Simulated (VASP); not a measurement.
# HfRu (Pm-3m) in VASP: further runs

One crystal, HfRu, is run at these levels: PBEsol; tasks: single point, relaxation of cell and atoms.

Everything below comes from runs of VASP 6.6.1. Logs are shortened: lines on timing, memory, paths and dates and some standing lists are left out, and cuts for length are marked.

## (1) The structure

It takes space group Pm-3m (No. 221, cubic). Conventional cell: a = 3.248 Å, b = 3.248 Å, c = 3.248 Å, α = 90.00°, β = 90.00°, γ = 90.00°. Hf (site symmetry m-3m) has 8 Ru at 2.81 Å as nearest neighbours. Around Ru (site symmetry m-3m) lie 8 Hf at 2.81 Å.

## (2) Single point, PBEsol (relaxed again under DFT PBEsol, scalar-relativistic, plane waves, PAW)

INCAR

```
SYSTEM = HfRu
ALGO = Normal ; EDIFF = 1E-6
ENCUT = 520 ; GGA = PS
ISIF = 2 ; ISMEAR = 0
LASPH = .TRUE. ; LCHARG = .TRUE.
LELF = .TRUE. ; LREAL = .FALSE.
LVHAR = .TRUE. ; LWAVE = .FALSE.
NBANDS = 19 ; NELM = 100
PREC = Accurate ; SIGMA = 0.1
```

KPOINTS

```
k-points
0
G
  14 14 14
  0 0 0
```

POSCAR

```
HfRu
1.0
    3.2088192912      0.0000000000      0.0000000000
    0.0000000000      3.2088192912      0.0000000000
    0.0000000000      0.0000000000      3.2088192912
Hf Ru
1 1
Direct
    0.0000000000      0.0000000000      0.0000000000
    0.5000000000      0.5000000000      0.5000000000
```

Potentials or basis: VASP PAW PBE potentials, release 64 (Hf_pv, Ru_pv).

Run with:

```console
cat potpaw_PBE.64/Hf_pv/POTCAR potpaw_PBE.64/Ru_pv/POTCAR > POTCAR
mpirun -np 1 vasp_std > vasp.out
```

OUTCAR:

```text
SYSTEM = HfRu
   EDIFF = 1E-6
   ENCUT = 520
   GGA = PS
   ISIF = 2
   ISMEAR = 0
   LASPH = .TRUE.
   LREAL = .FALSE.
   NELM = 100
   PREC = Accurate

 ion  position               nearest neighbor table
   1  0.000  0.000  0.000-   2 2.78   2 2.78   2 2.78   2 2.78   2 2.78   2 2.78   2 2.78   2 2.78

   2  0.500  0.500  0.500-   1 2.78   1 2.78   1 2.78   1 2.78   1 2.78   1 2.78   1 2.78   1 2.78

  LATTYP: Found a simple cubic cell.
 ALAT       =     3.2088192912

  Lattice vectors:

 A1 = (   3.2088192912,   0.0000000000,   0.0000000000)
 A2 = (   0.0000000000,   3.2088192912,   0.0000000000)
 A3 = (   0.0000000000,   0.0000000000,   3.2088192912)

Analysis of symmetry for initial positions (statically):
=====================================================================
 Subroutine PRICEL returns:
 Original cell was already a primitive cell.

 Routine SETGRP: Setting up the symmetry group for a
 simple cubic supercell.

 Subroutine GETGRP returns: Found 48 space group operations
 (whereof 48 operations were pure point group operations)
 out of a pool of 48 trial point group operations.

The static configuration has the point symmetry O_h .

Analysis of symmetry for dynamics (positions and initial velocities):
=====================================================================
 Subroutine PRICEL returns:
 Original cell was already a primitive cell.

 Routine SETGRP: Setting up the symmetry group for a
 simple cubic supercell.

 Subroutine GETGRP returns: Found 48 space group operations
 (whereof 48 operations were pure point group operations)
 out of a pool of 48 trial point group operations.

The dynamic configuration has the point symmetry O_h .

 Subroutine INISYM returns: Found 48 space group operations
 (whereof 48 operations are pure point group operations),
 and found     1 'primitive' translations

----------------------------------------------------------------------------------------

                                     Primitive cell

  volume of cell :      33.0397

  direct lattice vectors                    reciprocal lattice vectors
     3.208819291  0.000000000  0.000000000     0.311641108  0.000000000  0.000000000
     0.000000000  3.208819291  0.000000000     0.000000000  0.311641108  0.000000000
     0.000000000  0.000000000  3.208819291     0.000000000  0.000000000  0.311641108

  length of vectors
     3.208819291  3.208819291  3.208819291     0.311641108  0.311641108  0.311641108

  position of ions in fractional coordinates (direct lattice)
     0.000000000  0.000000000  0.000000000
     0.500000000  0.500000000  0.500000000

  ion indices of the primitive-cell ions
   primitive index   ion index
                 1           1
                 2           2

----------------------------------------------------------------------------------------

 KPOINTS: k-points

Automatic generation of k-mesh.
 Grid dimensions read from file:
 generate k-points for:   14   14   14

 Generating k-lattice:

  Cartesian coordinates                     Fractional coordinates (reciprocal lattice)
     0.022260079  0.000000000  0.000000000     0.071428571  0.000000000  0.000000000
     0.000000000  0.022260079  0.000000000     0.000000000  0.071428571  0.000000000
     0.000000000  0.000000000  0.022260079     0.000000000  0.000000000  0.071428571

  Length of vectors
     0.022260079  0.022260079  0.022260079

  Shift w.r.t. Gamma in fractional coordinates (k-lattice)
     0.000000000  0.000000000  0.000000000

 Subroutine IBZKPT returns following result:
 ===========================================

 Found    120 irreducible k-points:

 Following reciprocal coordinates:
            Coordinates               Weight
  0.000000  0.000000  0.000000      1.000000
  0.071429  0.000000  0.000000      6.000000
  0.142857  0.000000  0.000000      6.000000
  0.214286  0.000000  0.000000      6.000000
  0.285714  0.000000  0.000000      6.000000
  0.357143  0.000000  0.000000      6.000000
[... 16 lines left out ...]
  0.285714  0.214286  0.000000     24.000000
  0.357143  0.214286  0.000000     24.000000
 [... further k-points ...]
   k-points           NKPTS =    120   k-points in BZ     NKDIM =    120   number of bands    NBANDS=     19
   number of dos      NEDOS =    301   number of ions     NIONS =      2
   total plane-waves  NPLWV =  13824
   dimension x,y,z NGX =    24 NGY =   24 NGZ =   24
   dimension x,y,z NGXF=    48 NGYF=   48 NGZF=   48
   ions per type =               1   1
   NGX,Y,Z   is equivalent  to a cutoff of  12.43, 12.43, 12.43 a.u.
   NGXF,Y,Z  is equivalent  to a cutoff of  24.87, 24.87, 24.87 a.u.
 SYSTEM =  HfRu
   PREC   = accura    normal or accurate (medium, high low for compatibility)
   ISTART =      0    job   : 0-new  1-cont  2-samecut
   ICHARG =      2    charge: 1-file 2-atom 10-const
   ISPIN  =      1    spin polarized calculation?
   LNONCOLLINEAR =      F non collinear calculations
   LSORBIT =      F    spin-orbit coupling
   LASPH  =      T    aspherical Exc in radial PAW
   ENCUT  =  520.0 eV  38.22 Ry    6.18 a.u.   5.97  5.97  5.97*2*pi/ulx,y,z
   NELM   =    100;   NELMIN=  2; NELMDL= -5     # of ELM steps
   EDIFF  = 0.1E-05   stopping-criterion for ELM
   LREAL  =      F    real-space projection
   EDIFFG = 0.1E-04   stopping-criterion for IOM
   NSW    =      0    number of steps for IOM
   IBRION =     -1    ionic relax: 0-MD 1-quasi-New 2-CG
   NFREE  =      0    steps in history (QN), initial steepest desc. (CG)
   ISIF   =      2    stress and relaxation
   ISYM   =      2    0-nonsym 1-usesym 2-fastsym
   POTIM  = 0.5000    time-step for ionic-motion
   TEBEG  =    0.0;   TEEND  =   0.0 temperature during run
   PSTRESS=    0.0 pullay stress
   NELECT =      24.0000    total number of electrons
   NUPDOWN=      -1.0000    fix difference up-down
   EMIN   =  10.00;   EMAX   =-10.00  energy-range for DOS
   EFERMI =   0.00;   METHOD = LEGACY
   ISMEAR =     0;   SIGMA  =   0.10  broadening in eV -4-tet -1-fermi 0-gaus
   EFERMI_NEDOS =   21; number of points for ismear=-14 and -15
   IALGO  =     38    algorithm
   IMIX   =      4    mixing-type and parameters
     AMIX     =   0.40;   BMIX     =  1.00
     AMIX_MAG =   1.60;   BMIX_MAG =  1.00
  volume/ion in A,a.u.               =      16.52       111.48
  Fermi-wavevector in a.u.,A,eV,Ry     =   1.471635  2.780986 29.466251  2.165708
  Thomas-Fermi vector in A             =   2.586747
   LORBIT       =      0    0 simple, 1 ext, 2 COOP (PROOUT), +10 PAW based schemes
   GGA     = PS    functional components
   LHFCALC =     F    Hartree Fock is set to
   AEXX    =    0.0000 exact exchange contribution
   IVDW    =     0    specifies the selected vdW correction
   LEPSILON=     F    determine dielectric tensor
   LRPA    =     F    only Hartree local field effects (RPA)
 non-spin polarized calculation
 Gauss-broadening in eV      SIGMA  =   0.10
  energy-cutoff  :      520.00
  volume of cell :       33.04
 maximum number of plane-waves:       912
 NGX is ok and might be reduce to    24
   NGX = 11   NGY = 11   NGZ = 11

 number of electron      24.0000004 magnetization

 Free energy of the ion-electron system (eV)
  ---------------------------------------------------
  ext. energy  EPLUGINS =         0.00000000
  ---------------------------------------------------
  free energy    TOTEN  =       -22.25147165 eV

  energy without entropy =      -22.24856383  energy(sigma->0) =      -22.25001774

 E-fermi :   8.6985     XC(G=0): -12.9748

 val. band max:        8.6894311033   @ k =   0.5000   0.5000   0.0714
 cond. band min:       8.6998879609   @ k =   0.5000   0.5000   0.1429
 fundamental gap:      0.0104568576
 Fermi energy:         8.6984849430

 k-point     1 :       0.0000    0.0000    0.0000
  band No.  band energies     occupation
      1     -33.9333      2.00000
      2     -33.9333      2.00000
      3     -33.9333      2.00000
      4     -21.7025      2.00000
      5     -21.7025      2.00000
      6     -21.7025      2.00000
[... 11 lines left out ...]
     18      17.2549      0.00000
     19      17.2549      0.00000

 k-point     2 :       0.0714    0.0000    0.0000
  band No.  band energies     occupation
      1     -33.9377      2.00000
      2     -33.9326      2.00000
      3     -33.9326      2.00000
      4     -21.7250      2.00000
      5     -21.7021      2.00000
      6     -21.7021      2.00000
[... 11 lines left out ...]
     18      16.9046      0.00000
     19      17.8838      0.00000

 k-point     3 :       0.1429    0.0000    0.0000
  band No.  band energies     occupation
      1     -33.9499      2.00000
      2     -33.9308      2.00000
      3     -33.9308      2.00000
      4     -21.7874      2.00000
      5     -21.7008      2.00000
      6     -21.7008      2.00000
[... 11 lines left out ...]
     18      16.0764      0.00000
     19      19.1652      0.00000

 k-point     4 :       0.2143    0.0000    0.0000
  band No.  band energies     occupation
      1     -33.9675      2.00000
      2     -33.9281      2.00000
      3     -33.9281      2.00000
      4     -21.8763      2.00000
      5     -21.6990      2.00000
      6     -21.6990      2.00000
[... 11 lines left out ...]
     18      15.1844      0.00000
     19      19.6007      0.00000

 k-point     5 :       0.2857    0.0000    0.0000
  band No.  band energies     occupation
      1     -33.9869      2.00000
      2     -33.9250      2.00000
      3     -33.9250      2.00000
      4     -21.9733      2.00000
      5     -21.6969      2.00000
      6     -21.6969      2.00000
[... 11 lines left out ...]
     18      14.6184      0.00000
     19      19.5923      0.00000
[... 334 lines left out ...]
      2     -33.9400      2.00000
      3     -33.9180      2.00000
      4     -22.1200      2.00000
      5     -21.7604      2.00000
      6     -21.6852      2.00000
[... 11 lines left out ...]
     18      15.0580      0.00000
     19      19.5914      0.00000

 k-point    22 :       0.2143    0.2143    0.0000
  band No.  band energies     occupation
      1     -33.9694      2.00000
      2     -33.9608      2.00000
      3     -33.9234      2.00000
      4     -21.8795      2.00000
      5     -21.8375      2.00000
      6     -21.6902      2.00000
[... 11 lines left out ...]
     18      16.6192      0.00000
     19      18.9818      0.00000

 k-point    23 :       0.2857    0.2143    0.0000
  band No.  band energies     occupation
      1     -33.9870      2.00000
      2     -33.9630      2.00000
      3     -33.9208      2.00000
      4     -21.9519      2.00000
      5     -21.8441      2.00000
      6     -21.6852      2.00000
[... 11 lines left out ...]
     18      16.0412      0.00000
     19      19.5335      0.00000

 k-point    24 :       0.3571    0.2143    0.0000
  band No.  band energies     occupation
      1     -34.0054      2.00000
      2     -33.9623      2.00000
      3     -33.9184      2.00000
      4     -22.0282      2.00000
      5     -21.8378      2.00000
      6     -21.6807      2.00000
[... 11 lines left out ...]
     18      15.4436      0.00000
     19      19.9118      0.00000

 [... further k-points ...]
[... 5 lines left out ...]
  --------------------------------------------------------------------------------------
  -------------------------------------------------------------------------------------
  Total       -0.2305780     -0.2305780     -0.2305780     -0.0000000      0.0000000     -0.0000000
  in kB      -11.1813117    -11.1813117    -11.1813117     -0.0000000      0.0000000     -0.0000000
  external PRESSURE =     -11.1813117 kB  Pullay stress =       0.0000000 kB

 VOLUME and BASIS-vectors are now :
 -----------------------------------------------------------------------------
  energy-cutoff  :      520.00
  volume of cell :       33.04
      direct lattice vectors                 reciprocal lattice vectors
     3.208819291  0.000000000  0.000000000     0.311641108  0.000000000  0.000000000
     0.000000000  3.208819291  0.000000000     0.000000000  0.311641108  0.000000000
     0.000000000  0.000000000  3.208819291     0.000000000  0.000000000  0.311641108

 POSITION                                       TOTAL-FORCE (eV/Angst)
 -----------------------------------------------------------------------------------
      0.00000      0.00000      0.00000         0.000000      0.000000      0.000000
      1.60441      1.60441      1.60441         0.000000      0.000000      0.000000
 -----------------------------------------------------------------------------------
    total drift:                                0.000000     -0.000000     -0.000000

  FREE ENERGIE OF THE ION-ELECTRON SYSTEM (eV)
  ---------------------------------------------------
  free  energy   TOTEN  =       -22.2514716489 eV

  energy  without entropy=      -22.2485638263  energy(sigma->0) =      -22.25001774
```

It used 16 s of CPU time on 1 thread of Intel(R) Xeon(R) 6975P-C (Granite Rapids), on a shared host, which was overloaded at the time.

Results:

```
Free energy            : -22.2515 eV
Pressure               : -1.1 GPa
Band gap on the k mesh : none (metal or under the smearing width)
```

Caveat: the PAW data sets were made with another functional, which shifts forces and pressure a little. The run has no spin-orbit coupling, so splittings on Hf are missing.

## (3) Relaxation of cell and atoms, PBEsol

INCAR

```
SYSTEM = HfRu
PREC = Accurate ; ENCUT = 600
EDIFF = 1E-6 ; ISMEAR = 0
SIGMA = 0.1 ; LREAL = .FALSE.
LASPH = .TRUE. ; NELM = 100
ALGO = Normal ; ISIF = 3
LWAVE = .FALSE. ; LCHARG = .FALSE.
GGA = PS ; IBRION = 2
NSW = 70 ; EDIFFG = -0.005
```

KPOINTS

```
Automatic mesh
0
G
  14 14 14
  0 0 0
```

POSCAR

```
HfRu
1.0
    3.2481236017      0.0000000000      0.0000000000
    0.0000000000      3.2481236017      0.0000000000
    0.0000000000      0.0000000000      3.2481236017
Hf Ru
1 1
Direct
    0.0000000000      0.0000000000      0.0000000000
    0.5000000000      0.5000000000      0.5000000000
```

Potentials or basis: VASP PAW PBE potentials, release 64 (Hf_pv, Ru_pv).

Run with:

```console
cat potpaw_PBE.64/Hf_pv/POTCAR potpaw_PBE.64/Ru_pv/POTCAR > POTCAR
mpirun -np 1 vasp_std > vasp.out
```

Wall time 2.1 min (1 thread of Intel Xeon 6975P-C (Granite Rapids), shared host); peak memory 0.24 GiB.

Results (log left out):

```yaml
Free_energy: -22.2534 eV
Relaxed_volume: 16.44 Å³/atom
Relaxed_cell: a = 3.203 Å, b = 3.203 Å, c = 3.203 Å, α = 90.00°, β = 90.00°, γ = 90.00°
Space_group_after_relaxing_to_0.05_Å: Pm-3m (No. 221)
Energy_gained_by_relaxing: 18.7 meV/atom
Ionic_steps: 4
Pressure_after_relaxing: 0.0 GPa
Band_gap_on_the_k_mesh: none (metal or under the smearing width)
```

Step by step:
```csv
step,energy change (eV),largest force (eV/Å),pressure (GPa),volume (Å³)
1,0.0000,0.0000,-8.21,34.27
2,0.1452,0.0000,22.85,30.09
3,-0.0373,0.0000,-0.24,32.90
4,-0.0374,0.0000,-0.05,32.87
```

Final structure:
```
CELL_PARAMETERS angstrom
3.20336 0.00000 0.00000
0.00000 3.20336 0.00000
0.00000 0.00000 3.20336
ATOMIC_POSITIONS crystal
Hf 0.00000 0.00000 0.00000
Ru 0.50000 0.50000 0.50000
```

Levels at points of the mesh, in eV from the Fermi level:
```
           k point  band 9  band 10  band 11  band 12  band 13  band 14  band 15  band 16
(0.00, 0.00, 0.00)   -5.17    -1.72    -1.72    -1.72     2.11     2.11     5.82     5.82
(0.50, 0.00, 0.00)   -3.44    -1.86    -1.86    -1.05    -0.97     1.19     1.45     1.45
(0.50, 0.50, 0.00)   -3.31    -3.31    -0.01     0.73     1.28     1.28     2.89     5.80
(0.50, 0.50, 0.50)   -3.06    -1.93    -1.93    -1.93     0.07     0.07     6.44     6.44
```

Caveat: the PAW data sets were made with another functional, which shifts forces and pressure a little.
